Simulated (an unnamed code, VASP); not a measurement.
**Cross-check of Bi2Te2Se between VASP and the unnamed code**

One calculation is typed for both programs; each brings its own data sets. How far apart do they land? The cell is taken from a series of runs on this material, whose earlier steps may have relaxed, scaled, displaced or heated it; both programs get it as it stands.

Program: the unnamed code. Level of theory: plane waves, with VASP 6.6.1 beside it; LDA. Results are calculated unless marked as measured.

### Step 1. The structure

Symmetry: R-3m, No. 166, trigonal system. Conventional cell: a = 4.268 Å, b = 4.268 Å, c = 29.426 Å, α = 90.00°, β = 90.00°, γ = 120.00°. Bi has 3 Te at 3.03 Å and 3 Se at 3.06 Å nearest. Nearest to Te lie 3 Bi at 3.03 Å. Se has 6 Bi at 3.06 Å nearest. Farther neighbours and most contacts between anions are not listed.

### Step 2. VASP: relaxation of cell and atoms, LDA

The relaxed volume is the usual yardstick between codes: in a stiff, nearly cubic crystal its relative difference is about their pressure difference at one cell divided by the bulk modulus.

Lines of VASP's logs that name or quote its potential files are left out.

Contents of INCAR:

```
SYSTEM = Bi2Te2Se
PREC = Accurate
ENCUT = 500
EDIFF = 1E-07
NELM = 120
ISMEAR = 0
SIGMA = 0.01
LREAL = .FALSE.
ALGO = Normal
GGA = PW92
NBANDS = 30
LORBIT = 11
LWAVE = .FALSE.
LCHARG = .FALSE.
ISIF = 3
IBRION = 2
NSW = 80
EDIFFG = -0.005
LASPH = .TRUE.
GGA_COMPAT = .FALSE.
NELMIN = 4
KPAR = 2
```

Contents of POSCAR:

```
Bi2Te2Se
1.0
    2.1340340000      1.2320850000      9.8087160000
   -2.1340340000      1.2320850000      9.8087160000
    0.0000000000     -2.4641700000      9.8087160000
Bi Te Se
2 2 1
Direct
    0.6052915930      0.6052915930      0.6052915930
    0.3947084070      0.3947084070      0.3947084070
    0.2119339405      0.2119339405      0.2119339405
    0.7880660595      0.7880660595      0.7880660595
    0.0000000000      0.0000000000      0.0000000000
```

Contents of KPOINTS:

```
Automatic mesh
0
Gamma
6 6 6
0 0 0
```

Potentials, in the order of the species: Bi_d, Te and Se (LDA family, release 64).

On the command line:

```
> mpirun -np 2 vasp_std
```

Numbers of over 12 decimals in the logs are rounded to 6 here.

The log of the run:

```text
[banner, memory and clock lines left out]
running    2 mpi-ranks, on    1 nodes
 distrk:  each k-point on    1 cores,    2 groups
 distr:  one band on    1 cores,    1 groups

 POSCAR found type information on POSCAR BiTeSe
 POSCAR found :  3 types and       5 ions
|                                                                             |
|               ----> ADVICE to this user running VASP <----                  |
|                                                                             |
|     You enforced a specific xc type in the INCAR file but a different       |
|     [... a line on the potential file left out ...]
|     I HOPE YOU KNOW WHAT YOU ARE DOING!                                     |
|                                                                             |

 LDA part: xc-table for (Slater(with rela. corr.)+PW92), standard interpolation
 POSCAR, INCAR and KPOINTS ok, starting setup
 FFT: planning ... GRIDC
 FFT: planning ... GRID_SOFT
 FFT: planning ... GRID
 WAVECAR not read
 entering main loop
       N       E                     dE             d eps       ncg     rms          rms(c)
DAV:   1     0.440284322319E+03    0.44028E+03   -0.21993E+04  1920   0.156E+03
DAV:   2     0.287446269094E+02   -0.41154E+03   -0.39742E+03  1974   0.400E+02
DAV:   3    -0.202993544580E+02   -0.49044E+02   -0.46595E+02  2516   0.148E+02
DAV:   4    -0.226029007158E+02   -0.23035E+01   -0.22825E+01  2172   0.327E+01
DAV:   5    -0.227125118856E+02   -0.10961E+00   -0.10955E+00  2672   0.743E+00    0.755E+00
DAV:   6    -0.222930554856E+02    0.41946E+00   -0.65620E-01  2392   0.540E+00    0.541E+00
DAV:   7    -0.222924040929E+02    0.65139E-03   -0.28348E-01  2444   0.221E+00    0.124E+00
DAV:   8    -0.222860128918E+02    0.63912E-02   -0.23463E-02  2158   0.114E+00    0.491E-01
DAV:   9    -0.222862571593E+02   -0.24427E-03   -0.85507E-03  2132   0.425E-01    0.770E-02
DAV:  10    -0.222861315015E+02    0.12566E-03   -0.50846E-04  2436   0.161E-01    0.361E-02
DAV:  11    -0.222861435889E+02   -0.12087E-04   -0.14895E-04  2152   0.564E-02    0.314E-02
DAV:  12    -0.222861439295E+02   -0.34066E-06   -0.22632E-05  2524   0.266E-02    0.134E-02
DAV:  13    -0.222861441950E+02   -0.26546E-06   -0.22782E-06  2156   0.922E-03    0.548E-03
DAV:  14    -0.222861439569E+02    0.23808E-06   -0.45097E-07  1934   0.549E-03    0.169E-03
DAV:  15    -0.222861439627E+02   -0.57598E-08   -0.22453E-07  1692   0.209E-03
   1 F= -.22286144E+02 E0= -.22286144E+02  d E =-.222861E+02
[... from here on, the cycles between the ionic steps are left out ...]
   2 F= -.22286421E+02 E0= -.22286421E+02  d E =-.276791E-03
   3 F= -.22286770E+02 E0= -.22286770E+02  d E =-.626196E-03
   4 F= -.22286770E+02 E0= -.22286770E+02  d E =-.625915E-03
   5 F= -.22286827E+02 E0= -.22286827E+02  d E =-.566315E-04
   6 F= -.22286900E+02 E0= -.22286900E+02  d E =-.130221E-03
   7 F= -.22286950E+02 E0= -.22286950E+02  d E =-.498981E-04
   8 F= -.22286980E+02 E0= -.22286980E+02  d E =-.799345E-04
   9 F= -.22287006E+02 E0= -.22287006E+02  d E =-.259584E-04
  10 F= -.22287006E+02 E0= -.22287006E+02  d E =-.261693E-04
  11 F= -.22287016E+02 E0= -.22287016E+02  d E =-.100261E-04
 trial-energy change:   -0.000010  1 .order   -0.000010   -0.000011   -0.000008
 step:   3.0372(harm=  3.0372)  dis= 0.00229  next Energy=   -22.287028 (dE=-0.214E-04)
 bond charge predicted
       N       E                     dE             d eps       ncg     rms          rms(c)
DAV:   1    -0.222869411012E+02    0.75123E-04   -0.29645E-02  2096   0.835E-01    0.207E-02
DAV:   2    -0.222870335495E+02   -0.92448E-04   -0.10315E-03  2854   0.235E-01    0.168E-02
DAV:   3    -0.222870300024E+02    0.35470E-05   -0.18849E-05  2256   0.367E-02    0.138E-02
DAV:   4    -0.222870282444E+02    0.17581E-05   -0.32529E-06  2432   0.169E-02    0.886E-03
DAV:   5    -0.222870272638E+02    0.98060E-06   -0.32440E-06  2468   0.212E-02    0.178E-03
DAV:   6    -0.222870272855E+02   -0.21682E-07   -0.40777E-07  1652   0.584E-03
  12 F= -.22287027E+02 E0= -.22287027E+02  d E =-.210826E-04
 curvature:  -4.33 expect dE=-0.213E-04 dE for cont linesearch -0.442E-07
 trial: gam=-0.05096 g(F)=  0.374E-06 g(S)=  0.453E-05 ort =-0.640E-06 (trialstep = 0.125E+01)
 search vector abs. value=  0.508E-05
 reached required accuracy - stopping structural energy minimisation
```

OUTCAR, selected parts (step 2):

```text
ion  position               nearest neighbor table
   1  0.605  0.605  0.605-   3 3.03   3 3.03   3 3.03   5 3.06   5 3.06   5 3.06
   2  0.395  0.395  0.395-   4 3.03   4 3.03   4 3.03   5 3.06   5 3.06   5 3.06
   3  0.212  0.212  0.212-   1 3.03   1 3.03   1 3.03   4 3.63   4 3.63   4 3.63
   4  0.788  0.788  0.788-   2 3.03   2 3.03   2 3.03   3 3.63   3 3.63   3 3.63
   5  0.000  0.000  0.000-   1 3.06   2 3.06   1 3.06   1 3.06   2 3.06   2 3.06

  LATTYP: Found a trigonal (rhomboedric) cell.
 ALAT       =    10.1135080031
 COS(alpha) =     0.9109510056

 Subroutine GETGRP returns: Found 12 space group operations
 (whereof 12 operations were pure point group operations)

The static configuration has the point symmetry D_3d.

 Found     32 irreducible k-points:

   k-points           NKPTS =     32   k-points in BZ     NKDIM =     32   number of bands    NBANDS=     30

   dimension x,y,z NGX =    80 NGY =   80 NGZ =   80
   dimension x,y,z NGXF=   160 NGYF=  160 NGZF=  160

   ENCUT  =  500.0 eV  36.75 Ry    6.06 a.u.  18.44 18.44 18.44*2*pi/ulx,y,z

   NELECT =      48.0000    total number of electrons

 k-points in reciprocal lattice and weights: Automatic mesh
   0.00000000  0.00000000  0.00000000       0.005
   0.16666667  0.00000000  0.00000000       0.028
   0.33333333  0.00000000  0.00000000       0.028
   0.50000000 -0.00000000  0.00000000       0.014
   0.16666667  0.16666667  0.00000000       0.028
   0.33333333  0.16666667  0.00000000       0.056
   0.50000000  0.16666667  0.00000000       0.056
  -0.33333333  0.16666667  0.00000000       0.056
  -0.16666667  0.16666667  0.00000000       0.028
[...]
-0.33333333  0.50000000  0.33333333       0.028
   0.50000000  0.50000000  0.50000000       0.005

 average (electrostatic) potential at core
       1-105.1175       2-105.1175       3 -88.9481       4 -88.9481       5 -58.1455

 E-fermi :   6.2244

 k-point     1 :       0.0000    0.0000    0.0000
  band No.  band energies     occupation
    ...
     20       4.6037      2.00000
     21       4.6037      2.00000
     22       5.2483      2.00000
     23       5.2483      2.00000
     24       6.1771      2.00000
     25       6.2785      0.00000
     26       6.9487      0.00000
     27       6.9487      0.00000
     28       8.1595      0.00000
     29       8.5415      0.00000
    ...

 k-point     2 :       0.1667    0.0000    0.0000
  band No.  band energies     occupation
    ...
     20       4.4605      2.00000
     21       4.6775      2.00000
     22       4.9242      2.00000
     23       5.1189      2.00000
     24       5.5142      2.00000
     25       7.3418      0.00000
     26       7.8332      0.00000
     27       7.8542      0.00000
     28       8.2419      0.00000
     29       8.4212      0.00000
    ...

 k-point     3 :       0.3333    0.0000    0.0000
  band No.  band energies     occupation
    ...
     20       3.5058      2.00000
     21       3.6224      2.00000
     22       4.6974      2.00000
     23       5.0970      2.00000
     24       5.5608      2.00000
     25       7.0121      0.00000
     26       7.6662      0.00000
     27       8.2657      0.00000
     28       8.9395      0.00000
     29       9.4888      0.00000
    ...

  Total        0.0140964      0.0140964      0.0085037      0.0000000      0.0000000      0.0000000
  in kB        0.1467830      0.1467830      0.0885479      0.0000000      0.0000000      0.0000000
  external PRESSURE =       0.1273713 kB  Pullay stress =       0.0000000 kB

  energy-cutoff  :      500.00
  volume of cell :      153.87
      direct lattice vectors                 reciprocal lattice vectors
     2.133123475  1.231559308  9.761577002     0.234398058  0.135329793  0.034147488
    -2.133123475  1.231559308  9.761577002    -0.234398058  0.135329793  0.034147488
     0.000000000 -2.463118617  9.761577002     0.000000000 -0.270659587  0.034147488

 POSITION                                       TOTAL-FORCE (eV/Angst)
 -----------------------------------------------------------------------------------
      0.00000      0.00000     17.71889         0.000000      0.000000     -0.001636
      0.00000      0.00000     11.56584         0.000000     -0.000000      0.001636
      0.00000      0.00000      6.19787         0.000000      0.000000      0.001098
      0.00000      0.00000     23.08686         0.000000     -0.000000     -0.001098
      0.00000      0.00000      0.00000         0.000000      0.000000      0.000000
 -----------------------------------------------------------------------------------
    total drift:                                0.000000      0.000000     -0.000000

  FREE ENERGIE OF THE ION-ELECTRON SYSTEM (eV)
  ---------------------------------------------------
  free  energy   TOTEN  =       -22.2870272855 eV

  energy  without entropy=      -22.2870272855  energy(sigma->0) =      -22.28702729

 reached required accuracy - stopping structural energy minimisation

 total charge
# of ion       s       p       d       tot
------------------------------------------
    1        1.604   1.150   9.953  12.706
    2        1.604   1.150   9.953  12.706
    3        1.413   1.925   0.030   3.368
    4        1.413   1.925   0.030   3.368
    5        1.487   2.301   0.024   3.812
--------------------------------------------------
tot          7.522   8.451  19.988  35.962

[... 3 further parts left out ...]
```

CONTCAR:

```
Bi2Te2Se
   1.00000000000000
     2.1331234749751782    1.2315593082670830    9.7615770017146435
    -2.1331234749751782    1.2315593082670830    9.7615770017146435
     0.0000000000000000   -2.4631186165341661    9.7615770017146435
  Bi              Te              Se
     2     2     1
Direct
     0.6050555093167928    0.6050555093167928    0.6050555093167928
     0.3949444906832075    0.3949444906832075    0.3949444906832075
     0.2116418439130795    0.2116418439130795    0.2116418439130795
     0.7883581560869204    0.7883581560869204    0.7883581560869204
     0.0000000000000000    0.0000000000000000    0.0000000000000000
```

The run keeps the 12 symmetry operations of its start, so it cannot find a distortion of lower symmetry.

### Step 3. The unnamed code: relaxation of cell and atoms, LDA

The unnamed code runs on its PAW soft_1 files.

The same cell, functional (in two slightly different forms), mesh and smearing now go to the unnamed code.

Contents of input.yaml:

```yaml
crystal:
  lattice:
    - [2.1340341566, 1.2320851947, 9.808715511]
    - [-2.1340341566, 1.2320851947, 9.808715511]
    - [0.0, -2.4641703895, 9.808715511]
  atoms:
    - { symbol: Bi, position: [0.6052915938, 0.6052915938, 0.6052915938] }
    - { symbol: Bi, position: [0.3947084062, 0.3947084062, 0.3947084062] }
    - { symbol: Te, position: [0.2119339314, 0.2119339314, 0.2119339314] }
    - { symbol: Te, position: [0.7880660686, 0.7880660686, 0.7880660686] }
    - { symbol: Se, position: [0.0, 0.0, 0.0] }
kpoints:
  mp_grid: { grid: [6, 6, 6] }
hamiltonian:
  xc: lda
  pseudopotentials: { kind: paw, paw: { folder: soft_1 }, xc_functional: pbe }
scf:
  occupations: { method: gaussian, width: 0.01 }
output:
  forces: true
  stress: true
  eigenvalues: true
basis:
  ecutwfc: 260.0
relax:
  adjacent_minimum: "off"
  f_tol: 0.005
  max_steps: 80
  cell: { stress_tol: 0.05 }
```

On the command line:

```
> dft run input.yaml --threads 4 --pin off --max-ram 8192MiB --backend cpu --events-out ev --progress --plain --runs-dir out
```

The log of the run:

```text
Warning: basis.ecutwfc = 260 eV is below the records' recommended 420 eV, and the density's cutoff is lower with it unless basis.ecutrho_ratio is high enough to keep the records' density cutoff: compare with a run at a higher cutoff
basis.fft_grid_basis auto: the FFT boxes are laid along the combinations [[1, 0, -1], [0, 1, -1], [0, 0, 1]] of the cell's own vectors, 4.268, 4.268 and 10.114 Å long. The dense box has 24×24×54 points. Along the cell's own vectors, as sized, it would have 54×54×54, 5.06 times as many. Of the 12 symmetry operations that the crystal satisfies within crystal.symmetry.tolerance (time reversal apart; of a slab, those tha [...]
Engine: dft, x86_64-unknown-linux-gnu
Pseudopotentials: kind: paw
Pseudopotential: Bi, paw, valence charge 15, recommended cutoff 420 eV (normal), soft_1/Bi.paw
Pseudopotential: Te, paw, valence charge 16, recommended cutoff 420 eV (normal), soft_1/Te.paw
Pseudopotential: Se, paw, valence charge 16, recommended cutoff 420 eV (normal), soft_1/Se.paw
Functional definition: SPW92
  exchange = slater_x
  correlation = pw_c
Crystal: 5 atoms, lattice volume = 154.741 Å³
Basis set: ecut = 260 eV, 1513 PW (Γ), FFT grids on a1−a3, a2−a3, a3
Bands: 47, of which v1, the nominal top of the filled ones, is band 39 counted from 1 (38 counted from 0)
Symmetry: 12 space group operations
Space group: R-3m (ITA 166), of the structure as read, at distance tolerance 5.4e-5 Å
k-points: 32 of 216
Non-local potential: Bi, projectors of the file, l = 0: 2, l = 1: 2, l = 2: 2, l = 3: 1
Non-local potential: Te, projectors of the file, l = 0: 2, l = 1: 2, l = 2: 2, l = 3: 1
Non-local potential: Se, projectors of the file, l = 0: 2, l = 1: 2, l = 2: 3, l = 3: 1
PAW form: soft (Blöchl's): semilocal exchange-correlation on the pseudo side does not see the compensation charge
PAW frozen core: Bi, regenerated for the run's functional, and the local potential with it (the file was generated under x = pbe(κ = 0.804, μ = 0.219515), c = pbe(β = 0.066725))
PAW frozen core: Te, regenerated for the run's functional, and the local potential with it (the file was generated under x = pbe(κ = 0.804, μ = 0.219515), c = pbe(β = 0.066725))
PAW frozen core: Se, regenerated for the run's functional, and the local potential with it (the file was generated under x = pbe(κ = 0.804, μ = 0.219515), c = pbe(β = 0.066725))
PAW one-centre angular grid: Bi, 590 points (default); XC on 64 Gauss nodes
PAW one-centre angular grid: Te, 590 points (default); XC on 64 Gauss nodes
[...]
SCF 4 converged in 5 iterations: F = -43213.339744 eV  dr2 = 2.14e-11
relax step   4: F+E_penalty+E_count = -43213.33974434 eV  Δ(F+E_penalty+E_count) = +8.151e-4 eV  max|allowed force component| = 1.023e-3 eV/Å  Δτ_max = 0.0000 Å  P = -0.002 GPa  Ω = 154.733 Å³  stress off target by 3.30e-2 GPa  SCF on the basis re-selected at this cell (its energy is not comparable with the rows above)  (5 SCF iters)
basis re-selected at this cell: Δ(F+E_penalty+E_count) = +8.151e-4 eV, ΔP = -0.004 GPa vs the last step (what re-selecting the basis moved, of the pressure what is left beyond the Pulay correction that the steps carried, after the strain that the cell walked since its last selection, with what the two solves' SCF thresholds leave and, on support functions, any second-order correction that the steps lacked; it is no m [...]
SCF converged after 5 iterations
Free energy (F): -43213.339744 eV
Harris-Foulkes:  -43213.339744 eV  (|F-HF|=7.28e-12)
Internal energy: -43213.339744 eV  (E = F + TS)
E sigma→0 (E₀):  -43213.339744 eV
Entropy (-TS):   -0.000000 eV (-0.000 meV/atom)
Fermi energy:    9.435392 eV
--- Per-component energies (eV) ---
  E_band       = -1109.681892
  E_kinetic    = 974.851926
  E_local      = -8639.684803  (includes V_loc(G=0)·N_el)
  E_nonlocal   = 619.614401
  E_hartree    = 4049.268055
  E_xc         = -634.480990
  E_vxc        = -563.760826  (∫ρ·V_xc dr)
  E_paw        = -31790.399664  (= ΣΔE_a)
  E_vpaw       = -1599.223535  (= ΣTr[D̂ρ^β])
  E_aug_tail   = -0.015008  (compensation charges beyond the density's cutoff)
  E_ewald      = -7796.058663
  E_core_change = 3.565002  (= ΣΔE_core)
  E_smearing   = -0.000000  (= −TS)
  E_closure    = -0.000000  (closes the sum)
  Σ components = -43213.339744   (vs F -43213.339744, Δ=0.00e0)
--- Forces (eV/Å), atoms counted from 1 ---
  atom   1  Bi     0.00000000    -0.00000000     0.00033832
  atom   2  Bi     0.00000000     0.00000000    -0.00033832
  atom   3  Te     0.00000000     0.00000000    -0.00102304
  atom   4  Te     0.00000000    -0.00000000     0.00102304
  atom   5  Se     0.00000000     0.00000000    -0.00000000
  max |Σ_I F_I| component: 5.78e-19 eV/Å
--- Stress (GPa, compression-positive) ---
        0.014160       0.000000       0.000000
        0.000000       0.014160       0.000000
        0.000000       0.000000      -0.032982
  P = ⅓ Tr σ = -0.0016 GPa (-0.016 kbar)
--- Band table (eV; the first three rows and the last of 32) ---
  k-point 0: bands = [... 35 lower, 7.8701, 8.5005, 8.5005, 9.4095, 9.4613, 10.2154, 10.2154, 11.4248, ... 4 higher]
  k-point 1: bands = [... 35 lower, 7.9134, 8.1830, 8.3353, 8.7348, 10.5767, 11.0897, 11.1098, 11.4997, ... 4 higher]
  k-point 2: bands = [... 35 lower, 6.9083, 7.9316, 8.3446, 8.7651, 10.2581, 10.9300, 11.5007, 12.2012, ... 4 higher]
  k-point 31: bands = [... 35 lower, 8.1388, 8.1518, 8.1518, 8.6672, 10.2899, 10.6933, 10.6933, 11.1808, ... 4 higher]
--- Relaxed structure (3 steps of the walk, 2 accepted, 1 SCFs on fresh bases) ---
  F+E_penalty+E_count = -43213.33974434 eV   max|allowed force component| = 1.023e-3 eV/Å   (the final SCF, on the basis selected at the relaxed cell)
  cell:  # Å, volume = 154.7332 Å³
    - [2.134320, 1.232250, 9.805593]
    - [-2.134320, 1.232250, 9.805593]
    - [0, -2.464500, 9.805593]
  atoms:
    - { symbol: Bi, position: [0.605291, 0.605291, 0.605291] }
    - { symbol: Bi, position: [0.394709, 0.394709, 0.394709] }
    - { symbol: Te, position: [0.211931, 0.211931, 0.211931] }
    - { symbol: Te, position: [0.788069, 0.788069, 0.788069] }
    - { symbol: Se, position: [0, 0, 0] }
```

Wall time 21 s (4 threads of AMD EPYC (Zen 3), shared host); peak memory 0.5 GiB.

### Step 4. Side by side

Known differences besides the potentials themselves: the data sets hold 78 valence electrons in the unnamed code (on its PAW soft_1 files) and 48 in VASP; the cutoff is 260 eV in the unnamed code and 500 eV in VASP; VASP's log shows a relativistic correction to its local exchange, the unnamed code's none; the unnamed code adds a Pulay correction to the stress that steers its cell, VASP none; the unnamed code's log warns that its cutoff lies below the recommended one. Total energies have different zeros and are not compared.

The two programs side by side:

| quantity | unnamed code | VASP | difference |
| --- | --- | --- | --- |
| volume (Å³) | 154.73 | 153.87 | +0.56 % |
| edge a after relaxation, in the typed setting (Å) | 10.111 | 10.068 | +0.43 % |

### Step 5. Outcome

```json
{"difference in volume (relaxation of cell and atoms, LDA)": "0.56 %"}
```

What this shows: The difference in volume is 0.56 % (relaxation of cell and atoms, LDA), within the 1.2 % picked in this series as the mark of a large difference, as far as the stopping tolerances let one tell. The data sets hold unlike numbers of valence electrons (78 in the unnamed code and 48 in VASP), so part of the differences may come from the potentials. How closely two codes agree says nothing of how well the functional describes the real material.

[Lines on the potential files, build, host, timing and source positions are cut from VASP's logs without a mark.]

[Logs are printed without paths, hosts, clocks, repeated set-up lines and the standing remarks that a program may print on its own settings, such as how far it seeks lower states.]

[Hosts, paths, dates, database ids (printed as entryN), source tags and the programs' standing remarks are cut or masked in the printed files.]

[VASP runs that did not converge can be left out without a line of their own.]
